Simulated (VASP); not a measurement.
# PdPt3 (I4/mmm) in VASP: further runs

One crystal, PdPt3, is run at these levels: PBEsol; tasks: single point.

All numbers are computed with VASP 6.6.1; they aren't measurements. Logs are shortened: lines on timing, memory, paths and dates and some standing lists are left out, and cuts for length are marked.

## (1) The crystal as given

It takes space group I4/mmm (No. 139, tetragonal). Conventional cell: a = 3.944 Å, b = 3.944 Å, c = 7.831 Å, α = 90.00°, β = 90.00°, γ = 90.00°. Pt (site symmetry 4/mmm) has 8 Pt at 2.78 Å and 4 Pd at 2.79 Å as nearest neighbours. Pt (site symmetry -4m2) has 8 Pt at 2.78 to 2.79 Å and 4 Pd at 2.78 Å as nearest neighbours. Pd (site symmetry 4/mmm) is surrounded by 12 Pt at 2.78 to 2.79 Å.

The cell comes from a database or a generator and needn't be the stable form of this composition.

## (2) Single point, PBEsol

File INCAR:

```
ALGO     = Fast           # electronic algorithm
EDIFF    = 1E-6           # SCF threshold, eV
ENCUT    = 520            # plane-wave cutoff, eV
GGA      = PS             # functional
ISIF     = 2              # what is computed and relaxed
ISMEAR   = -1             # smearing method
LASPH    = T              # aspherical terms in the spheres
LCHARG   = T              # write CHGCAR
LELF     = T              # ELF
LREAL    = F              # projectors in reciprocal space
LVHAR    = T            
LWAVE    = F              # write WAVECAR
NBANDS   = 28             # bands
NELM     = 60             # most SCF steps
PREC     = Accurate       # precision mode
SIGMA    = 0.05           # smearing width, eV
```

File KPOINTS:

```
k-points
0
Gamma
  10 10 10
```

File POSCAR:

```
PdPt3
1.0
   -1.9719359500      1.9719359500      3.9157343900
    1.9719359500     -1.9719359500      3.9157343900
    1.9719359500      1.9719359500     -3.9157343900
Pt Pd
3 1
Direct
    0.5000000000      0.5000000000      0.0000000000
    0.2500000000      0.7500000000      0.5000000000
    0.7500000000      0.2500000000      0.5000000000
    0.0000000000      0.0000000000      0.0000000000
```

Potentials or basis: VASP PAW PBE potentials, release 64 (Pt, Pd).

Started as:

```bash
cat potpaw_PBE.64/Pt/POTCAR potpaw_PBE.64/Pd/POTCAR > POTCAR
mpirun -np 1 vasp_std > vasp.out
```

OUTCAR:

```text
EDIFF = 1E-6
   ENCUT = 520
   GGA = PS
   ISIF = 2
   ISMEAR = -1
   LASPH = T
   LREAL = F
   NELM = 60
   PREC = Accurate

 ion  position               nearest neighbor table
   1  0.500  0.500  0.000-   2 2.78   3 2.78   2 2.78   3 2.78   2 2.78   3 2.78   2 2.78   3 2.78
                             4 2.79   4 2.79   4 2.79   4 2.79
   2  0.250  0.750  0.500-   1 2.78   4 2.78   1 2.78   4 2.78   4 2.78   1 2.78   4 2.78   1 2.78
                             3 2.79   3 2.79   3 2.79   3 2.79
   3  0.750  0.250  0.500-   1 2.78   4 2.78   1 2.78   4 2.78   1 2.78   4 2.78   1 2.78   4 2.78
                             2 2.79   2 2.79   2 2.79   2 2.79
   4  0.000  0.000  0.000-   2 2.78   3 2.78   2 2.78   3 2.78   3 2.78   2 2.78   3 2.78   2 2.78
                             1 2.79   1 2.79   1 2.79   1 2.79

  LATTYP: Found a body centered tetragonal cell.
 ALAT       =     3.9438719000
 C/A-ratio  =     1.9857310223

  Lattice vectors:

 A1 = (  -1.9719359500,   1.9719359500,   3.9157343900)
 A2 = (   1.9719359500,  -1.9719359500,   3.9157343900)
 A3 = (   1.9719359500,   1.9719359500,  -3.9157343900)

Analysis of symmetry for initial positions (statically):
=====================================================================
 Subroutine PRICEL returns:
 Original cell was already a primitive cell.

 Routine SETGRP: Setting up the symmetry group for a
 body centered tetragonal supercell.

 Subroutine GETGRP returns: Found 16 space group operations
 (whereof 16 operations were pure point group operations)
 out of a pool of 16 trial point group operations.

The static configuration has the point symmetry D_4h.

Analysis of symmetry for dynamics (positions and initial velocities):
=====================================================================
 Subroutine PRICEL returns:
 Original cell was already a primitive cell.

 Routine SETGRP: Setting up the symmetry group for a
 body centered tetragonal supercell.

 Subroutine GETGRP returns: Found 16 space group operations
 (whereof 16 operations were pure point group operations)
 out of a pool of 16 trial point group operations.

The dynamic configuration has the point symmetry D_4h.

 Subroutine INISYM returns: Found 16 space group operations
 (whereof 16 operations are pure point group operations),
 and found     1 'primitive' translations

----------------------------------------------------------------------------------------

                                     Primitive cell

  volume of cell :      60.9058

  direct lattice vectors                    reciprocal lattice vectors
    -1.971935950  1.971935950  3.915734390     0.000000000  0.253557931  0.127689968
     1.971935950 -1.971935950  3.915734390     0.253557931  0.000000000  0.127689968
     1.971935950  1.971935950 -3.915734390     0.253557931  0.253557931  0.000000000

  length of vectors
     4.807290151  4.807290151  4.807290151     0.283894967  0.283894967  0.358585065

  position of ions in fractional coordinates (direct lattice)
     0.500000000  0.500000000  0.000000000
     0.250000000  0.750000000  0.500000000
     0.750000000  0.250000000  0.500000000
     0.000000000  0.000000000  0.000000000

  ion indices of the primitive-cell ions
   primitive index   ion index
                 1           1
                 2           2
                 3           3
                 4           4

----------------------------------------------------------------------------------------

 KPOINTS: k-points

Automatic generation of k-mesh.
 Grid dimensions read from file:
 generate k-points for:   10   10   10

 Generating k-lattice:

  Cartesian coordinates                     Fractional coordinates (reciprocal lattice)
     0.000000000  0.025355793  0.012768997     0.100000000  0.000000000 -0.000000000
     0.025355793  0.000000000  0.012768997     0.000000000  0.100000000 -0.000000000
     0.025355793  0.025355793  0.000000000     0.000000000  0.000000000  0.100000000

  Length of vectors
     0.028389497  0.028389497  0.035858507

  Shift w.r.t. Gamma in fractional coordinates (k-lattice)
     0.000000000  0.000000000  0.000000000

 Subroutine IBZKPT returns following result:
 ===========================================

 Found    102 irreducible k-points:

 Following reciprocal coordinates:
            Coordinates               Weight
  0.000000  0.000000  0.000000      1.000000
  0.100000  0.000000 -0.000000      8.000000
  0.200000  0.000000 -0.000000      8.000000
  0.300000  0.000000  0.000000      8.000000
  0.400000  0.000000 -0.000000      8.000000
  0.500000  0.000000 -0.000000      4.000000
[... 16 lines left out ...]
  0.300000  0.300000  0.000000      8.000000
  0.400000  0.300000  0.000000     16.000000
 [... further k-points ...]
   k-points           NKPTS =    102   k-points in BZ     NKDIM =    102   number of bands    NBANDS=     28
   number of dos      NEDOS =    301   number of ions     NIONS =      4
   total plane-waves  NPLWV =  46656
   dimension x,y,z NGX =    36 NGY =   36 NGZ =   36
   dimension x,y,z NGXF=    72 NGYF=   72 NGZF=   72
   ions per type =               3   1
   NGX,Y,Z   is equivalent  to a cutoff of  12.45, 12.45, 12.45 a.u.
   NGXF,Y,Z  is equivalent  to a cutoff of  24.90, 24.90, 24.90 a.u.
 SYSTEM =  unknown system
   PREC   = accura    normal or accurate (medium, high low for compatibility)
   ISTART =      0    job   : 0-new  1-cont  2-samecut
   ICHARG =      2    charge: 1-file 2-atom 10-const
   ISPIN  =      1    spin polarized calculation?
   LNONCOLLINEAR =      F non collinear calculations
   LSORBIT =      F    spin-orbit coupling
   LASPH  =      T    aspherical Exc in radial PAW
   ENCUT  =  520.0 eV  38.22 Ry    6.18 a.u.   8.94  8.94  8.94*2*pi/ulx,y,z
   NELM   =     60;   NELMIN=  2; NELMDL= -5     # of ELM steps
   EDIFF  = 0.1E-05   stopping-criterion for ELM
   LREAL  =      F    real-space projection
   EDIFFG = 0.1E-04   stopping-criterion for IOM
   NSW    =      0    number of steps for IOM
   IBRION =     -1    ionic relax: 0-MD 1-quasi-New 2-CG
   NFREE  =      0    steps in history (QN), initial steepest desc. (CG)
   ISIF   =      2    stress and relaxation
   ISYM   =      2    0-nonsym 1-usesym 2-fastsym
   POTIM  = 0.5000    time-step for ionic-motion
   TEBEG  =    0.0;   TEEND  =   0.0 temperature during run
   PSTRESS=    0.0 pullay stress
   NELECT =      40.0000    total number of electrons
   NUPDOWN=      -1.0000    fix difference up-down
   EMIN   =  10.00;   EMAX   =-10.00  energy-range for DOS
   EFERMI =   0.00;   METHOD = LEGACY
   ISMEAR =    -1;   SIGMA  =   0.05  broadening in eV -4-tet -1-fermi 0-gaus
   EFERMI_NEDOS =   21; number of points for ismear=-14 and -15
   IALGO  =     68    algorithm
   IMIX   =      4    mixing-type and parameters
     AMIX     =   0.40;   BMIX     =  1.00
     AMIX_MAG =   1.60;   BMIX_MAG =  1.00
  volume/ion in A,a.u.               =      15.23       102.75
  Fermi-wavevector in a.u.,A,eV,Ry     =   1.423012  2.689103 27.551295  2.024963
  Thomas-Fermi vector in A             =   2.543655
   LORBIT       =      0    0 simple, 1 ext, 2 COOP (PROOUT), +10 PAW based schemes
   GGA     = PS    functional components
   LHFCALC =     F    Hartree Fock is set to
   AEXX    =    0.0000 exact exchange contribution
   IVDW    =     0    specifies the selected vdW correction
   LEPSILON=     F    determine dielectric tensor
   LRPA    =     F    only Hartree local field effects (RPA)
 non-spin polarized calculation
 RMM-DIIS sequential band-by-band and
  energy-cutoff  :      520.00
  volume of cell :       60.91
 maximum number of plane-waves:      1662
   NGX = 17   NGY = 17   NGZ = 17

 number of electron      39.9999998 magnetization

 Free energy of the ion-electron system (eV)
  ---------------------------------------------------
  ext. energy  EPLUGINS =         0.00000000
  ---------------------------------------------------
  free energy    TOTEN  =       -26.95517962 eV

  energy without entropy =      -26.89110080  energy(sigma->0) =      -26.92314021

 E-fermi :  10.4391     XC(G=0): -13.4816

 val. band max:       10.4386830690   @ k =   0.2000   0.2000   0.1000
 cond. band min:      10.4414522392   @ k =  -0.1000  -0.3000   0.1000
 fundamental gap:      0.0027691702
 Fermi energy:        10.4390697561

 k-point     1 :       0.0000    0.0000    0.0000
  band No.  band energies     occupation
      1       0.9870      2.00000
      2       3.9340      2.00000
      3       4.3156      2.00000
      4       5.0672      2.00000
      5       5.4233      2.00000
      6       6.1713      2.00000
[... 20 lines left out ...]
     27      19.0938      0.00000
     28      19.0938      0.00000

 k-point     2 :       0.1000    0.0000   -0.0000
  band No.  band energies     occupation
      1       1.1473      2.00000
      2       4.0390      2.00000
      3       4.4074      2.00000
      4       5.0957      2.00000
      5       5.4185      2.00000
      6       5.8707      2.00000
[... 20 lines left out ...]
     27      19.4981      0.00000
     28      19.7169      0.00000

 k-point     3 :       0.2000    0.0000   -0.0000
  band No.  band energies     occupation
      1       1.6125      2.00000
      2       4.3415      2.00000
      3       4.6770      2.00000
      4       5.0894      2.00000
      5       5.3609      2.00000
      6       5.6488      2.00000
[... 20 lines left out ...]
     27      19.9726      0.00000
     28      20.5308      0.00000

 k-point     4 :       0.3000    0.0000    0.0000
  band No.  band energies     occupation
      1       2.3311      2.00000
      2       4.7973      2.00000
      3       5.0318      2.00000
      4       5.1065      2.00000
      5       5.3261      2.00000
      6       5.5263      2.00000
[... 20 lines left out ...]
     27      20.2168      0.00000
     28      21.1285      0.00000

 k-point     5 :       0.4000    0.0000   -0.0000
  band No.  band energies     occupation
      1       3.1980      2.00000
      2       4.9823      2.00000
      3       5.1725      2.00000
      4       5.3378      2.00000
      5       5.5236      2.00000
      6       5.6597      2.00000
[... 20 lines left out ...]
     27      20.1973      0.00000
     28      20.9513      0.00000

 k-point     6 :       0.5000    0.0000   -0.0000
  band No.  band energies     occupation
      1       3.8440      2.00000
      2       4.5168      2.00000
      3       5.4272      2.00000
      4       5.5681      2.00000
      5       5.7803      2.00000
      6       5.7980      2.00000
[... 463 lines left out ...]
      5       5.4086      2.00000
      6       5.9417      2.00000
[... 20 lines left out ...]
     27      17.8423      0.00000
     28      20.8986      0.00000

 k-point    22 :      -0.2000    0.2000    0.0000
  band No.  band energies     occupation
      1       1.9607      2.00000
      2       4.4732      2.00000
      3       5.0177      2.00000
      4       5.2978      2.00000
      5       5.3018      2.00000
      6       5.6365      2.00000
[... 20 lines left out ...]
     27      18.0677      0.00000
     28      20.8311      0.00000

 k-point    23 :       0.3000    0.3000    0.0000
  band No.  band energies     occupation
      1       3.3584      2.00000
      2       4.5445      2.00000
      3       4.6944      2.00000
      4       4.8311      2.00000
      5       5.8574      2.00000
      6       5.9594      2.00000
[... 20 lines left out ...]
     27      19.2428      0.00000
     28      22.2227      0.00000

 k-point    24 :       0.4000    0.3000    0.0000
  band No.  band energies     occupation
      1       3.6450      2.00000
      2       4.3307      2.00000
      3       4.6517      2.00000
      4       5.0665      2.00000
      5       5.9776      2.00000
      6       6.0963      2.00000
[... 20 lines left out ...]
     27      20.2047      0.00000
     28      21.0200      0.00000

 [... further k-points ...]
[... 5 lines left out ...]
  --------------------------------------------------------------------------------------
  -------------------------------------------------------------------------------------
  Total       -2.3926854     -2.3926854     -2.2298407      0.0000000      0.0000000      0.0000000
  in kB      -62.9415386    -62.9415386    -58.6577758      0.0000000      0.0000000      0.0000000
  external PRESSURE =     -61.5136177 kB  Pullay stress =       0.0000000 kB

 VOLUME and BASIS-vectors are now :
 -----------------------------------------------------------------------------
  energy-cutoff  :      520.00
  volume of cell :       60.91
      direct lattice vectors                 reciprocal lattice vectors
    -1.971935950  1.971935950  3.915734390     0.000000000  0.253557931  0.127689968
     1.971935950 -1.971935950  3.915734390     0.253557931  0.000000000  0.127689968
     1.971935950  1.971935950 -3.915734390     0.253557931  0.253557931  0.000000000

 POSITION                                       TOTAL-FORCE (eV/Angst)
 -----------------------------------------------------------------------------------
      0.00000      0.00000      3.91573        -0.000000     -0.000000     -0.000000
      1.97194     -0.00000      1.95787        -0.000000      0.000000     -0.000000
     -0.00000      1.97194      1.95787         0.000000     -0.000000      0.000000
      0.00000      0.00000      0.00000        -0.000000     -0.000000     -0.000000
 -----------------------------------------------------------------------------------
    total drift:                               -0.000000      0.000000      0.000000

  FREE ENERGIE OF THE ION-ELECTRON SYSTEM (eV)
  ---------------------------------------------------
  free  energy   TOTEN  =       -26.9551796244 eV

  energy  without entropy=      -26.8911008028  energy(sigma->0) =      -26.92314021
```

Wall time 2.9 min (1 thread of Intel Xeon Platinum 8488C (Sapphire Rapids), shared host); peak memory 0.32 GiB.

What came out:

- Free energy: -26.9552 eV
- Pressure: -6.2 GPa
- Band gap on the k mesh: none (metal or under the smearing width)

Caveat: the PAW data sets were made with another functional, which shifts forces and pressure a little. The run has no spin-orbit coupling, so splittings on Pt are missing.

## (3) Single point, PBEsol (volume scaled by 1.02)

File INCAR:

```
SYSTEM = PdPt3
PREC     = Accurate       ! precision mode
ENCUT    = 520            ! plane-wave cutoff, eV
EDIFF    = 1E-7           ! SCF threshold, eV
ISMEAR   = -1             ! smearing method
SIGMA    = 0.05           ! smearing width, eV
LREAL    = .FALSE.        ! projectors in reciprocal space
LASPH    = .TRUE.         ! aspherical terms in the spheres
NELM     = 100            ! most SCF steps
ALGO     = Fast           ! electronic algorithm
ISIF     = 2              ! what is computed and relaxed
LWAVE    = .FALSE.        ! write WAVECAR
LCHARG   = .FALSE.        ! write CHGCAR
GGA      = PS             ! functional
NBANDS   = 28             ! bands
```

File KPOINTS:

```
regular mesh
0
G
  10 10 10
  0 0 0
```

File POSCAR:

```
PdPt3
1.0
   -1.9849955091      1.9849955091      3.9416671616
    1.9849955091     -1.9849955091      3.9416671616
    1.9849955091      1.9849955091     -3.9416671616
Pt Pd
3 1
Direct
    0.5000000000      0.5000000000      0.0000000000
    0.2500000000      0.7500000000      0.5000000000
    0.7500000000      0.2500000000      0.5000000000
    0.0000000000      0.0000000000      0.0000000000
```

Potentials or basis: VASP PAW PBE potentials, release 64 (Pt, Pd).

Started as:

```bash
cat potpaw_PBE.64/Pt/POTCAR potpaw_PBE.64/Pd/POTCAR > POTCAR
mpirun -np 1 vasp_std > vasp.out
```

Run time: 3.4 min. Hardware: 1 thread of Intel Xeon Platinum 8488C (Sapphire Rapids), shared host; peak memory 0.32 GiB.

It converged, with:

```yaml
Free_energy: -26.8923 eV
Pressure: -10.5 GPa
Band_gap_on_the_k_mesh: none (metal or under the smearing width)
```

Stress tensor (GPa, compression positive):
```
-10.68   0.00   0.00
  0.00 -10.68   0.00
  0.00   0.00 -10.28
```

Levels at points of the mesh, in eV from the Fermi level:
```tsv
k point	band 17	band 18	band 19	band 20	band 21	band 22	band 23	band 24
(0.00, 0.00, 0.00)	-0.01	0.20	0.39	0.39	0.55	2.24	7.06	7.43
(0.50, 0.00, 0.00)	-1.71	-1.65	-0.55	-0.27	-0.09	0.20	4.28	4.35
(0.50, 0.50, 0.00)	-0.12	-0.10	-0.02	0.02	0.08	0.09	1.65	1.91
(0.50, 0.50, 0.50)	-0.09	0.10	0.20	0.43	0.43	0.55	2.11	2.11
```

Caveat: the PAW data sets were made with another functional, which shifts forces and pressure a little.

(Continued in part 2 of 2.)
